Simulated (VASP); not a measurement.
# TeH2O4 (P1) in VASP: notebook

The runs below take TeH2O4 through single point, with PBEsol.

Everything below comes from runs of VASP 6.6.1. Logs are shortened: lines on timing, memory, paths and dates and some standing lists are left out, and cuts for length are marked.

### Step 1. The cell of the first run

The typed cell holds 14 atoms: a = 6.065 Å, b = 5.069 Å, c = 5.374 Å, α = 90.07°, β = 112.22°, γ = 90.00°.

### Step 2. Single point, PBEsol

INCAR

```
PREC     = Accurate       # precision mode
ENCUT    = 520            # plane-wave cutoff, eV
EDIFF    = 1E-7           # SCF threshold, eV
ISMEAR   = -1             # smearing method
SIGMA    = 0.05           # smearing width, eV
LREAL    = False          # projectors in reciprocal space
LASPH    = True           # aspherical terms in the spheres
NELM     = 80             # most SCF steps
ALGO     = Normal         # electronic algorithm
ISIF     = 2              # what is computed and relaxed
LWAVE    = False          # write WAVECAR
LCHARG   = False          # write CHGCAR
GGA      = PS             # functional
NBANDS   = 45             # bands
```

KPOINTS

```
regular mesh
0
Gamma
  2 2 2
```

POSCAR

```
TeH2O4
1.0
    6.0646150000      0.0000600000      0.0015200000
    0.0000500000      5.0692010000     -0.0031400000
   -2.0337880000     -0.0030980000      4.9739950000
Te H O
2 4 8
Direct
    0.0039288055      0.2449800913      0.4691929255
   -0.0019137547      0.7533988879      0.9781410278
    0.6419218511      0.0930804617      0.5106793536
    0.3576132798      0.5150745216      0.2381332836
    0.3340340383      0.4620824608      0.8421285520
    0.6509405055      0.9487652465      1.0073572035
    0.6798769195      0.1396663004      0.3348425439
    0.3262018902      0.6129878468      0.0897928034
    0.3204652101      0.3506531568      0.5650616745
    0.6862355673      0.9033169112      0.8509243248
    0.1220893050      0.9297938369      0.3289778090
    0.8718410348      0.4305985459      0.1106810282
    0.8984425645      0.5770830709      0.6145857421
    0.0993471924      0.0700781420      0.8218683448
```

Potentials or basis: VASP PAW PBE potentials, release 64 (Te, H, O).

Started as:

```console
$ cat potpaw_PBE.64/Te/POTCAR potpaw_PBE.64/H/POTCAR potpaw_PBE.64/O/POTCAR > POTCAR
$ mpirun -np 1 vasp_std > vasp.out
```

OUTCAR:

```text
PREC = Accurate
   ENCUT = 520
   EDIFF = 1E-7
   ISMEAR = -1
   LREAL = False
   LASPH = True
   NELM = 80
   ISIF = 2
   GGA = PS

 ion  position               nearest neighbor table
   1  0.004  0.245  0.469-   9 1.87   7 1.90  14 1.97  11 2.01  12 2.02  13 2.06   2 3.62   2 3.68

   2  0.998  0.753  0.978-  10 1.91  11 1.96   8 1.98  14 2.01  13 2.02  12 2.05   1 3.62   1 3.68

   3  0.642  0.093  0.511-   7 1.08
   4  0.358  0.515  0.238-   8 0.90
   5  0.334  0.462  0.842-
   6  0.651  0.949  0.007-  10 0.97
   7  0.680  0.140  0.335-   3 1.08   1 1.90
   8  0.326  0.613  0.090-   4 0.90   2 1.98
   9  0.320  0.351  0.565-   1 1.87
  10  0.686  0.903  0.851-   6 0.97   2 1.91
  11  0.122  0.930  0.329-   2 1.96   1 2.01
  12  0.872  0.431  0.111-   1 2.02   2 2.05
  13  0.898  0.577  0.615-   2 2.02   1 2.06
  14  0.099  0.070  0.822-   1 1.97   2 2.01

  LATTYP: Found a triclinic cell.
 ALAT       =     5.3737258477
 B/A-ratio  =     1.1285680295
 C/A-ratio  =     0.9433309619
 COS(alpha) =     0.0000196017
 COS(beta)  =     0.0011535918
 COS(gamma) =     0.3782368827

  Lattice vectors:

 A1 = (  -2.0337880000,  -0.0030980000,   4.9739950000)
 A2 = (  -6.0646150000,  -0.0000600000,  -0.0015200000)
 A3 = (  -0.0000500000,  -5.0692010000,   0.0031400000)

Analysis of symmetry for initial positions (statically):
=====================================================================
 Subroutine PRICEL returns:
 Original cell was already a primitive cell.

 Routine SETGRP: Setting up the symmetry group for a
 triclinic supercell.

 Subroutine GETGRP returns: Found  1 space group operations
 (whereof  1 operations were pure point group operations)
 out of a pool of  2 trial point group operations.

The static configuration has the point symmetry C_1 .

Analysis of symmetry for dynamics (positions and initial velocities):
=====================================================================
 Subroutine PRICEL returns:
 Original cell was already a primitive cell.

 Routine SETGRP: Setting up the symmetry group for a
 triclinic supercell.

 Subroutine GETGRP returns: Found  1 space group operations
 (whereof  1 operations were pure point group operations)
 out of a pool of  2 trial point group operations.

The dynamic configuration has the point symmetry C_1 .

 Subroutine INISYM returns: Found  1 space group operations
 (whereof  1 operations are pure point group operations),
 and found     1 'primitive' translations

----------------------------------------------------------------------------------------

                                     Primitive cell

  volume of cell :     152.9299

  direct lattice vectors                    reciprocal lattice vectors
     6.064615000  0.000060000  0.001520000     0.164874032  0.000040132  0.067414413
     0.000050000  5.069201000 -0.003140000    -0.000001982  0.197269823  0.000122057
    -2.033788000 -0.003098000  4.973995000    -0.000050385  0.000124521  0.201025114

  length of vectors
     6.064615191  5.069201973  5.373725848     0.178123977  0.197269861  0.201025159

  position of ions in fractional coordinates (direct lattice)
     0.003928806  0.244980091  0.469192926
     0.998086245  0.753398888  0.978141028
     0.641921851  0.093080462  0.510679354
     0.357613280  0.515074522  0.238133284
     0.334034038  0.462082461  0.842128552
     0.650940506  0.948765247  0.007357203
     0.679876920  0.139666300  0.334842544
     0.326201890  0.612987847  0.089792803
     0.320465210  0.350653157  0.565061675
     0.686235567  0.903316911  0.850924325
     0.122089305  0.929793837  0.328977809
     0.871841035  0.430598546  0.110681028
     0.898442565  0.577083071  0.614585742
     0.099347192  0.070078142  0.821868345

  ion indices of the primitive-cell ions
   primitive index   ion index
                 1           1
                 2           2
                 3           3
                 4           4
                 5           5
                 6           6
                 7           7
                 8           8
                 9           9
                10          10
                11          11
                12          12
                13          13
                14          14

----------------------------------------------------------------------------------------

 KPOINTS: regular mesh

Automatic generation of k-mesh.
 Grid dimensions read from file:
 generate k-points for:    2    2    2

 Generating k-lattice:

  Cartesian coordinates                     Fractional coordinates (reciprocal lattice)
     0.082437016  0.000020066  0.033707206     0.500000000  0.000000000  0.000000000
    -0.000000991  0.098634911  0.000061028     0.000000000  0.500000000  0.000000000
    -0.000025193  0.000062260  0.100512557     0.000000000  0.000000000  0.500000000

  Length of vectors
     0.089061988  0.098634930  0.100512580

  Shift w.r.t. Gamma in fractional coordinates (k-lattice)
     0.000000000  0.000000000  0.000000000

 Subroutine IBZKPT returns following result:
 ===========================================

 Found      8 irreducible k-points:

 Following reciprocal coordinates:
            Coordinates               Weight
  0.000000  0.000000  0.000000      1.000000
  0.500000 -0.000000  0.000000      1.000000
  0.000000  0.500000  0.000000      1.000000
  0.500000  0.500000  0.000000      1.000000
  0.000000 -0.000000  0.500000      1.000000
  0.500000 -0.000000  0.500000      1.000000
  0.000000  0.500000  0.500000      1.000000
  0.500000  0.500000  0.500000      1.000000
   k-points           NKPTS =      8   k-points in BZ     NKDIM =      8   number of bands    NBANDS=     45
   number of dos      NEDOS =    301   number of ions     NIONS =     14
   total plane-waves  NPLWV =  76800
   dimension x,y,z NGX =    48 NGY =   40 NGZ =   40
   dimension x,y,z NGXF=    96 NGYF=   80 NGZF=   80
   ions per type =               2   4   8
   NGX,Y,Z   is equivalent  to a cutoff of  13.16, 13.12, 12.37 a.u.
   NGXF,Y,Z  is equivalent  to a cutoff of  26.32, 26.24, 24.75 a.u.
 SYSTEM =  unknown system
   PREC   = accura    normal or accurate (medium, high low for compatibility)
   ISTART =      0    job   : 0-new  1-cont  2-samecut
   ICHARG =      2    charge: 1-file 2-atom 10-const
   ISPIN  =      1    spin polarized calculation?
   LNONCOLLINEAR =      F non collinear calculations
   LSORBIT =      F    spin-orbit coupling
   LASPH  =      T    aspherical Exc in radial PAW
   ENCUT  =  520.0 eV  38.22 Ry    6.18 a.u.  11.28  9.43  9.99*2*pi/ulx,y,z
   NELM   =     80;   NELMIN=  2; NELMDL= -5     # of ELM steps
   EDIFF  = 0.1E-06   stopping-criterion for ELM
   LREAL  =      F    real-space projection
   EDIFFG = 0.1E-05   stopping-criterion for IOM
   NSW    =      0    number of steps for IOM
   IBRION =     -1    ionic relax: 0-MD 1-quasi-New 2-CG
   NFREE  =      0    steps in history (QN), initial steepest desc. (CG)
   ISIF   =      2    stress and relaxation
   ISYM   =      2    0-nonsym 1-usesym 2-fastsym
   POTIM  = 0.5000    time-step for ionic-motion
   TEBEG  =    0.0;   TEEND  =   0.0 temperature during run
   PSTRESS=    0.0 pullay stress
   NELECT =      64.0000    total number of electrons
   NUPDOWN=      -1.0000    fix difference up-down
   EMIN   =  10.00;   EMAX   =-10.00  energy-range for DOS
   EFERMI =   0.00;   METHOD = LEGACY
   ISMEAR =    -1;   SIGMA  =   0.05  broadening in eV -4-tet -1-fermi 0-gaus
   EFERMI_NEDOS =   21; number of points for ismear=-14 and -15
   IALGO  =     38    algorithm
   IMIX   =      4    mixing-type and parameters
     AMIX     =   0.40;   BMIX     =  1.00
     AMIX_MAG =   1.60;   BMIX_MAG =  1.00
  volume/ion in A,a.u.               =      10.92        73.72
  Fermi-wavevector in a.u.,A,eV,Ry     =   1.224534  2.314033 20.401696  1.499482
  Thomas-Fermi vector in A             =   2.359605
   LORBIT       =      0    0 simple, 1 ext, 2 COOP (PROOUT), +10 PAW based schemes
   GGA     = PS    functional components
   LHFCALC =     F    Hartree Fock is set to
   AEXX    =    0.0000 exact exchange contribution
   IVDW    =     0    specifies the selected vdW correction
   LEPSILON=     F    determine dielectric tensor
   LRPA    =     F    only Hartree local field effects (RPA)
 non-spin polarized calculation
  energy-cutoff  :      520.00
  volume of cell :      152.93
 maximum number of plane-waves:      4132
 NGX is ok and might be reduce to    48
   NGX = 23   NGY = 19   NGZ = 19

 number of electron      63.9999997 magnetization

 Free energy of the ion-electron system (eV)
  ---------------------------------------------------
  ext. energy  EPLUGINS =         0.00000000
  ---------------------------------------------------
  free energy    TOTEN  =       -72.89469218 eV

  energy without entropy =      -72.89469183  energy(sigma->0) =      -72.89469201

 E-fermi :   2.3319     XC(G=0):  -9.6217

 val. band max:        1.6129869224   @ k =   0.0000   0.0000   0.0000
 cond. band min:       3.0277054091   @ k =   0.0000   0.0000   0.0000
 fundamental gap:      1.4147184867
 Fermi energy:         2.3318907193

 k-point     1 :       0.0000    0.0000    0.0000
  band No.  band energies     occupation
      1     -18.8648      2.00000
      2     -17.9475      2.00000
      3     -17.0653      2.00000
      4     -16.4155      2.00000
      5     -15.6936      2.00000
      6     -15.6198      2.00000
[... 36 lines left out ...]
     43      12.1602      0.00000
     44      12.4196      0.00000
[... 287 lines left out ...]
      3     -17.5743      2.00000
      4     -16.3404      2.00000
      5     -15.9014      2.00000
      6     -15.7551      2.00000
[... 36 lines left out ...]
     43      12.0873      0.00000
     44      12.1651      0.00000
 [bands above 44 left out]

------------------------ aborting loop because EDIFF is reached ----------------------------------------

  FORCE on cell =-STRESS in cart. coord.  units (eV):
  Direction    XX          YY          ZZ          XY          YZ          ZX
  --------------------------------------------------------------------------------------
  -------------------------------------------------------------------------------------
  Total        0.9151305     -6.6566494    -11.7529634      2.0740437     -3.4103853      5.7162860
  in kB        9.5874076    -69.7386984   -123.1304702     21.7288157    -35.7290608     59.8869375
  external PRESSURE =     -61.0939203 kB  Pullay stress =       0.0000000 kB

 VOLUME and BASIS-vectors are now :
 -----------------------------------------------------------------------------
  energy-cutoff  :      520.00
  volume of cell :      152.93
      direct lattice vectors                 reciprocal lattice vectors
     6.064615000  0.000060000  0.001520000     0.164874032  0.000040132  0.067414413
     0.000050000  5.069201000 -0.003140000    -0.000001982  0.197269823  0.000122057
    -2.033788000 -0.003098000  4.973995000    -0.000050385  0.000124521  0.201025114

 POSITION                                       TOTAL-FORCE (eV/Angst)
 -----------------------------------------------------------------------------------
     -0.93040      1.24040      2.33300         0.237103      0.896484     -0.141264
      4.06371      3.81616      4.86442        -0.480506     -0.599912     -1.030767
      2.85440      0.47030      2.54080         1.038995      0.313857     -1.987688
      1.68450      2.61030      1.18340        -0.529547     -3.578780      5.121965
      0.31310      2.33980      4.18780         0.658806     -0.079574     -0.955567
      3.93279      4.80950      0.03461        -0.905501      0.436256      0.767594
      3.44220      0.70700      1.66610        -2.132083     -1.216389      2.067465
      1.79570      3.10710      0.44520         1.690432      2.477390     -6.593076
      0.79430      1.77580      2.81000        -0.666461      1.751423      2.953351
      2.43120      4.57650      4.23070         0.222036     -0.284414     -1.002366
      0.07140      4.71230      1.63360        -0.469577     -0.190910     -0.915161
      5.06230      2.18250      0.55050         1.128842      0.853386      0.382739
      4.19880      2.92350      3.05650         0.366237     -0.095748      1.140940
     -1.06900      0.35270      4.08790        -0.158776     -0.683068      0.191835
 -----------------------------------------------------------------------------------
    total drift:                                0.000541     -0.001112     -0.000182

  FREE ENERGIE OF THE ION-ELECTRON SYSTEM (eV)
  ---------------------------------------------------
  free  energy   TOTEN  =       -72.8946921808 eV

  energy  without entropy=      -72.8946918294  energy(sigma->0) =      -72.89469201
```

Wall time 37 s (1 thread of Intel Xeon 6975P-C (Granite Rapids), shared host); peak memory 0.28 GiB.

Results:

```
Free energy            : -72.8947 eV
Pressure               : -6.1 GPa
Largest force          : 7.243 eV/Å
Band gap on the k mesh : 1.41 eV
```

Forces on the atoms (eV/Å):
```
Te   0.237  0.896 -0.141
Te  -0.481 -0.600 -1.031
H    1.039  0.314 -1.988
H   -0.530 -3.579  5.122
H    0.659 -0.080 -0.956
H   -0.906  0.436  0.768
O   -2.132 -1.216  2.067
O    1.690  2.477 -6.593
O   -0.666  1.751  2.953
O    0.222 -0.284 -1.002
O   -0.470 -0.191 -0.915
O    1.129  0.853  0.383
O    0.366 -0.096  1.141
O   -0.159 -0.683  0.192
```

Stress tensor (GPa, compression positive):
```
  0.96   2.17   5.99
  2.17  -6.97  -3.57
  5.99  -3.57 -12.31
```

Caveat: the k points lie up to 0.63 Å⁻¹ apart; the PAW data sets were made with another functional, which shifts forces and pressure a little; spin-orbit coupling is left out, which moves the levels of the heavy elements.

(Part 1 of 2 ends here.)
